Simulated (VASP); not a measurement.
# TlSn (Pmmm) in VASP: single point with PBEsol

Aim: the single point of TlSn with PBEsol.

Everything below comes from runs of VASP 6.6.1. Logs are shortened: lines on timing, memory, paths and dates and some standing lists are left out, and cuts for length are marked.

## (1) The cell of the first run

Symmetry: Pmmm, No. 47, orthorhombic system. Conventional cell: a = 3.524 Å, b = 3.705 Å, c = 4.375 Å, α = 90.00°, β = 90.00°, γ = 90.00°. Within 4.4 Å of Tl (site symmetry mmm) lie 8 Sn at 3.36 Å and 6 Tl at 3.52 to 4.38 Å. Within 4.4 Å of Sn (site symmetry mmm) lie 8 Tl at 3.36 Å and 6 Sn at 3.52 to 4.38 Å.

## (2) Single point, PBEsol (strain +0.0250 x Voigt [1, -1, 0, 0, 0, 0])

INCAR reads:

```
SYSTEM = TlSn
  PREC = Accurate
  ENCUT = 520
  EDIFF = 1E-6
  ISMEAR = 0
  SIGMA = 0.15
  LREAL = .False.
  LASPH = .True.
  NELM = 60
  ALGO = Fast
  ISIF = 2
  LWAVE = .False.
  LCHARG = .True.
  GGA = PS
  LELF = .True.
  LVHAR = .True.
  NBANDS = 20
```

KPOINTS reads:

```
regular mesh
0
Gamma
  14 14 12
  0 0 0
```

POSCAR reads:

```
TlSn
1.0
    3.7050981120      0.0000000000      0.0000000000
    0.0000000000      3.5243616188      0.0000000000
    0.0000000000      0.0000000000      4.3750000000
Tl Sn
1 1
Direct
    0.0000000000      0.0000000000      0.0000000000
    0.5000000000      0.5000000000      0.5000000000
```

Potentials or basis: VASP PAW PBE potentials, release 64 (Tl_d, Sn_d).

Started as:

```bash
$ cat potpaw_PBE.64/Tl_d/POTCAR potpaw_PBE.64/Sn_d/POTCAR > POTCAR
$ mpirun -np 1 vasp_std > vasp.out
```

OUTCAR:

```text
SYSTEM = TlSn
   PREC = Accurate
   ENCUT = 520
   EDIFF = 1E-6
   ISMEAR = 0
   LREAL = .False.
   LASPH = .True.
   NELM = 60
   ISIF = 2
   GGA = PS

 ion  position               nearest neighbor table
   1  0.000  0.000  0.000-   2 3.36   2 3.36   2 3.36   2 3.36   2 3.36   2 3.36   2 3.36   2 3.36

   2  0.500  0.500  0.500-   1 3.36   1 3.36   1 3.36   1 3.36   1 3.36   1 3.36   1 3.36   1 3.36

  LATTYP: Found a simple orthorhombic cell.
 ALAT       =     3.5243616188
 B/A-ratio  =     1.0512820513
 C/A-ratio  =     1.2413595633

  Lattice vectors:

 A1 = (   0.0000000000,  -3.5243616188,   0.0000000000)
 A2 = (   3.7050981120,   0.0000000000,   0.0000000000)
 A3 = (   0.0000000000,   0.0000000000,   4.3750000000)

Analysis of symmetry for initial positions (statically):
=====================================================================
 Subroutine PRICEL returns:
 Original cell was already a primitive cell.

 Routine SETGRP: Setting up the symmetry group for a
 simple orthorhombic supercell.

 Subroutine GETGRP returns: Found  8 space group operations
 (whereof  8 operations were pure point group operations)
 out of a pool of  8 trial point group operations.

The static configuration has the point symmetry D_2h.

Analysis of symmetry for dynamics (positions and initial velocities):
=====================================================================
 Subroutine PRICEL returns:
 Original cell was already a primitive cell.

 Routine SETGRP: Setting up the symmetry group for a
 simple orthorhombic supercell.

 Subroutine GETGRP returns: Found  8 space group operations
 (whereof  8 operations were pure point group operations)
 out of a pool of  8 trial point group operations.

The dynamic configuration has the point symmetry D_2h.

 Subroutine INISYM returns: Found  8 space group operations
 (whereof  8 operations are pure point group operations),
 and found     1 'primitive' translations

----------------------------------------------------------------------------------------

                                     Primitive cell

  volume of cell :      57.1292

  direct lattice vectors                    reciprocal lattice vectors
     3.705098112  0.000000000  0.000000000     0.269898386  0.000000000  0.000000000
     0.000000000  3.524361619  0.000000000     0.000000000  0.283739329  0.000000000
     0.000000000  0.000000000  4.375000000     0.000000000  0.000000000  0.228571429

  length of vectors
     3.705098112  3.524361619  4.375000000     0.269898386  0.283739329  0.228571429

  position of ions in fractional coordinates (direct lattice)
     0.000000000  0.000000000  0.000000000
     0.500000000  0.500000000  0.500000000

  ion indices of the primitive-cell ions
   primitive index   ion index
                 1           1
                 2           2

----------------------------------------------------------------------------------------

 KPOINTS: regular mesh

Automatic generation of k-mesh.
 Grid dimensions read from file:
 generate k-points for:   14   14   12

 Generating k-lattice:

  Cartesian coordinates                     Fractional coordinates (reciprocal lattice)
     0.019278456  0.000000000  0.000000000     0.071428571  0.000000000  0.000000000
     0.000000000  0.020267095  0.000000000     0.000000000  0.071428571  0.000000000
     0.000000000  0.000000000  0.019047619     0.000000000  0.000000000  0.083333333

  Length of vectors
     0.019278456  0.020267095  0.019047619

  Shift w.r.t. Gamma in fractional coordinates (k-lattice)
     0.000000000  0.000000000  0.000000000

 Subroutine IBZKPT returns following result:
 ===========================================

 Found    448 irreducible k-points:

 Following reciprocal coordinates:
            Coordinates               Weight
  0.000000  0.000000  0.000000      1.000000
  0.071429  0.000000  0.000000      2.000000
  0.142857  0.000000  0.000000      2.000000
  0.214286  0.000000  0.000000      2.000000
  0.285714  0.000000  0.000000      2.000000
  0.357143  0.000000  0.000000      2.000000
[... 16 lines left out ...]
  0.428571  0.142857  0.000000      4.000000
  0.500000  0.142857  0.000000      2.000000
 [... further k-points ...]
   k-points           NKPTS =    448   k-points in BZ     NKDIM =    448   number of bands    NBANDS=     20
   number of dos      NEDOS =    301   number of ions     NIONS =      2
   total plane-waves  NPLWV =  28224
   dimension x,y,z NGX =    28 NGY =   28 NGZ =   36
   dimension x,y,z NGXF=    56 NGYF=   56 NGZF=   72
   ions per type =               1   1
   NGX,Y,Z   is equivalent  to a cutoff of  12.56, 13.21, 13.68 a.u.
   NGXF,Y,Z  is equivalent  to a cutoff of  25.13, 26.42, 27.36 a.u.
 SYSTEM =  TlSn
   PREC   = accura    normal or accurate (medium, high low for compatibility)
   ISTART =      0    job   : 0-new  1-cont  2-samecut
   ICHARG =      2    charge: 1-file 2-atom 10-const
   ISPIN  =      1    spin polarized calculation?
   LNONCOLLINEAR =      F non collinear calculations
   LSORBIT =      F    spin-orbit coupling
   LASPH  =      T    aspherical Exc in radial PAW
   ENCUT  =  520.0 eV  38.22 Ry    6.18 a.u.   6.89  6.55  8.13*2*pi/ulx,y,z
   NELM   =     60;   NELMIN=  2; NELMDL= -5     # of ELM steps
   EDIFF  = 0.1E-05   stopping-criterion for ELM
   LREAL  =      F    real-space projection
   EDIFFG = 0.1E-04   stopping-criterion for IOM
   NSW    =      0    number of steps for IOM
   IBRION =     -1    ionic relax: 0-MD 1-quasi-New 2-CG
   NFREE  =      0    steps in history (QN), initial steepest desc. (CG)
   ISIF   =      2    stress and relaxation
   ISYM   =      2    0-nonsym 1-usesym 2-fastsym
   POTIM  = 0.5000    time-step for ionic-motion
   TEBEG  =    0.0;   TEEND  =   0.0 temperature during run
   PSTRESS=    0.0 pullay stress
   NELECT =      27.0000    total number of electrons
   NUPDOWN=      -1.0000    fix difference up-down
   EMIN   =  10.00;   EMAX   =-10.00  energy-range for DOS
   EFERMI =   0.00;   METHOD = LEGACY
   ISMEAR =     0;   SIGMA  =   0.15  broadening in eV -4-tet -1-fermi 0-gaus
   EFERMI_NEDOS =   21; number of points for ismear=-14 and -15
   IALGO  =     68    algorithm
   IMIX   =      4    mixing-type and parameters
     AMIX     =   0.40;   BMIX     =  1.00
     AMIX_MAG =   1.60;   BMIX_MAG =  1.00
  volume/ion in A,a.u.               =      28.56       192.76
  Fermi-wavevector in a.u.,A,eV,Ry     =   1.275195  2.409770 22.124744  1.626123
  Thomas-Fermi vector in A             =   2.407921
   LORBIT       =      0    0 simple, 1 ext, 2 COOP (PROOUT), +10 PAW based schemes
   GGA     = PS    functional components
   LHFCALC =     F    Hartree Fock is set to
   AEXX    =    0.0000 exact exchange contribution
   IVDW    =     0    specifies the selected vdW correction
   LEPSILON=     F    determine dielectric tensor
   LRPA    =     F    only Hartree local field effects (RPA)
 non-spin polarized calculation
 RMM-DIIS sequential band-by-band and
 Gauss-broadening in eV      SIGMA  =   0.15
  energy-cutoff  :      520.00
  volume of cell :       57.13
 maximum number of plane-waves:      1557
 NGX is ok and might be reduce to    28
   NGX = 13   NGY = 13   NGZ = 17

 number of electron      27.0000007 magnetization

 Free energy of the ion-electron system (eV)
  ---------------------------------------------------
  ext. energy  EPLUGINS =         0.00000000
  ---------------------------------------------------
  free energy    TOTEN  =        -6.78893227 eV

  energy without entropy =       -6.77773397  energy(sigma->0) =       -6.78333312

 E-fermi :   6.8536     XC(G=0): -10.3237

 val. band max:        6.8529779990   @ k =   0.3571   0.0000   0.2500
 cond. band min:       6.8541942251   @ k =   0.2143   0.0714   0.0000
 fundamental gap:      0.0012162260
 Fermi energy:         6.8536016325

 k-point     1 :       0.0000    0.0000    0.0000
  band No.  band energies     occupation
      1     -14.5955      2.00000
      2     -14.5607      2.00000
      3     -14.5372      2.00000
      4     -14.5222      2.00000
      5     -14.5162      2.00000
      6      -4.6898      2.00000
[... 12 lines left out ...]
     19      15.5525      0.00000
     20      16.5113      0.00000

 k-point     2 :       0.0714    0.0000    0.0000
  band No.  band energies     occupation
      1     -14.5937      2.00000
      2     -14.5594      2.00000
      3     -14.5381      2.00000
      4     -14.5221      2.00000
      5     -14.5170      2.00000
      6      -4.6837      2.00000
[... 12 lines left out ...]
     19      15.0760      0.00000
     20      16.4671      0.00000

 k-point     3 :       0.1429    0.0000    0.0000
  band No.  band energies     occupation
      1     -14.5894      2.00000
      2     -14.5553      2.00000
      3     -14.5407      2.00000
      4     -14.5217      2.00000
      5     -14.5192      2.00000
      6      -4.6693      2.00000
[... 12 lines left out ...]
     19      14.1855      0.00000
     20      16.2747      0.00000

 k-point     4 :       0.2143    0.0000    0.0000
  band No.  band energies     occupation
      1     -14.5845      2.00000
      2     -14.5478      2.00000
      3     -14.5445      2.00000
      4     -14.5224      2.00000
      5     -14.5212      2.00000
      6      -4.6537      2.00000
[... 12 lines left out ...]
     19      15.5955      0.00000
     20      15.8185      0.00000

 k-point     5 :       0.2857    0.0000    0.0000
  band No.  band energies     occupation
      1     -14.5808      2.00000
      2     -14.5486      2.00000
      3     -14.5379      2.00000
      4     -14.5260      2.00000
      5     -14.5206      2.00000
      6      -4.6409      2.00000
[... 12 lines left out ...]
     19      15.1093      0.00000
     20      17.1843      0.00000
[... 353 lines left out ...]
      6      -4.5615      2.00000
[... 12 lines left out ...]
     19      15.6540      0.00000
     20      17.0588      0.00000

 k-point    22 :       0.3571    0.1429    0.0000
  band No.  band energies     occupation
      1     -14.5610      2.00000
      2     -14.5519      2.00000
      3     -14.5359      2.00000
      4     -14.5267      2.00000
      5     -14.5264      2.00000
      6      -4.5523      2.00000
[... 12 lines left out ...]
     19      15.9450      0.00000
     20      17.3932      0.00000

 k-point    23 :       0.4286    0.1429    0.0000
  band No.  band energies     occupation
      1     -14.5600      2.00000
      2     -14.5545      2.00000
      3     -14.5384      2.00000
      4     -14.5261      2.00000
      5     -14.5192      2.00000
      6      -4.5471      2.00000
[... 12 lines left out ...]
     19      16.1949      0.00000
     20      17.7200      0.00000

 k-point    24 :       0.5000    0.1429    0.0000
  band No.  band energies     occupation
      1     -14.5597      2.00000
      2     -14.5555      2.00000
      3     -14.5392      2.00000
      4     -14.5260      2.00000
      5     -14.5165      2.00000
      6      -4.5453      2.00000
[... 12 lines left out ...]
     19      16.3032      0.00000
     20      17.8660      0.00000

 [... further k-points ...]

------------------------ aborting loop because EDIFF is reached ----------------------------------------

  FORCE on cell =-STRESS in cart. coord.  units (eV):
  Direction    XX          YY          ZZ          XY          YZ          ZX
  --------------------------------------------------------------------------------------
  -------------------------------------------------------------------------------------
  Total       -0.8303623     -0.5582756     -0.4277349      0.0000000      0.0000000      0.0000000
  in kB      -23.2873449    -15.6567274    -11.9957400      0.0000000      0.0000000      0.0000000
  external PRESSURE =     -16.9799374 kB  Pullay stress =       0.0000000 kB

 VOLUME and BASIS-vectors are now :
 -----------------------------------------------------------------------------
  energy-cutoff  :      520.00
  volume of cell :       57.13
      direct lattice vectors                 reciprocal lattice vectors
     3.705098112  0.000000000  0.000000000     0.269898386  0.000000000  0.000000000
     0.000000000  3.524361619  0.000000000     0.000000000  0.283739329  0.000000000
     0.000000000  0.000000000  4.375000000     0.000000000  0.000000000  0.228571429

 POSITION                                       TOTAL-FORCE (eV/Angst)
 -----------------------------------------------------------------------------------
      0.00000      0.00000      0.00000         0.000000      0.000000      0.000000
      1.85255      1.76218      2.18750         0.000000      0.000000      0.000000
 -----------------------------------------------------------------------------------
    total drift:                                0.000000      0.000000      0.000000

  FREE ENERGIE OF THE ION-ELECTRON SYSTEM (eV)
  ---------------------------------------------------
  free  energy   TOTEN  =        -6.7889322676 eV

  energy  without entropy=       -6.7777339721  energy(sigma->0) =       -6.78333312
```

It took 10 min on 1 thread of Intel Xeon 8259CL, shared host; peak memory 0.58 GiB.

What came out:

```yaml
Free_energy: -6.7889 eV
Pressure: -1.7 GPa
Band_gap_on_the_k_mesh: zero (an odd number of electrons rules out a gap without spin polarisation)
```

Stress tensor (GPa, compression positive):
```
-2.33  0.00  0.00
 0.00 -1.57  0.00
 0.00  0.00 -1.20
```

Levels at points of the mesh, in eV from the Fermi level:
```
           k point  band 11  band 12  band 13  band 14  band 15  band 16  band 17  band 18
(0.00, 0.00, 0.00)   -10.42    -2.95    -1.58     1.12     2.18     5.02     6.26     8.64
(0.50, 0.00, 0.00)    -7.77    -7.19     1.31     1.41     1.82     2.33     4.61     6.33
(0.00, 0.50, 0.00)    -7.42    -6.84     1.12     1.70     1.78     2.63     3.94     5.50
(0.50, 0.50, 0.00)    -5.23    -4.57    -3.18    -3.07     2.41     4.37     4.42     4.51
(0.00, 0.00, 0.50)    -8.56    -8.02     3.00     3.54     3.96     4.27     4.42     5.55
(0.50, 0.00, 0.50)    -6.38    -5.85    -3.83    -3.62     4.80     7.36     7.52     7.80
(0.00, 0.50, 0.50)    -6.01    -5.44    -3.75    -3.43     4.10     6.55     6.67     6.91
(0.50, 0.50, 0.50)    -5.02    -3.94    -1.19    -0.79    -0.29    -0.03     0.19     0.54
```

Caveat: the cell differs from its parent crystal (strain +0.0250 x Voigt [1, -1, 0, 0, 0, 0]); the PAW data sets were made with another functional, which shifts forces and pressure a little; spin-orbit coupling is left out, which moves the levels of the heavy elements.
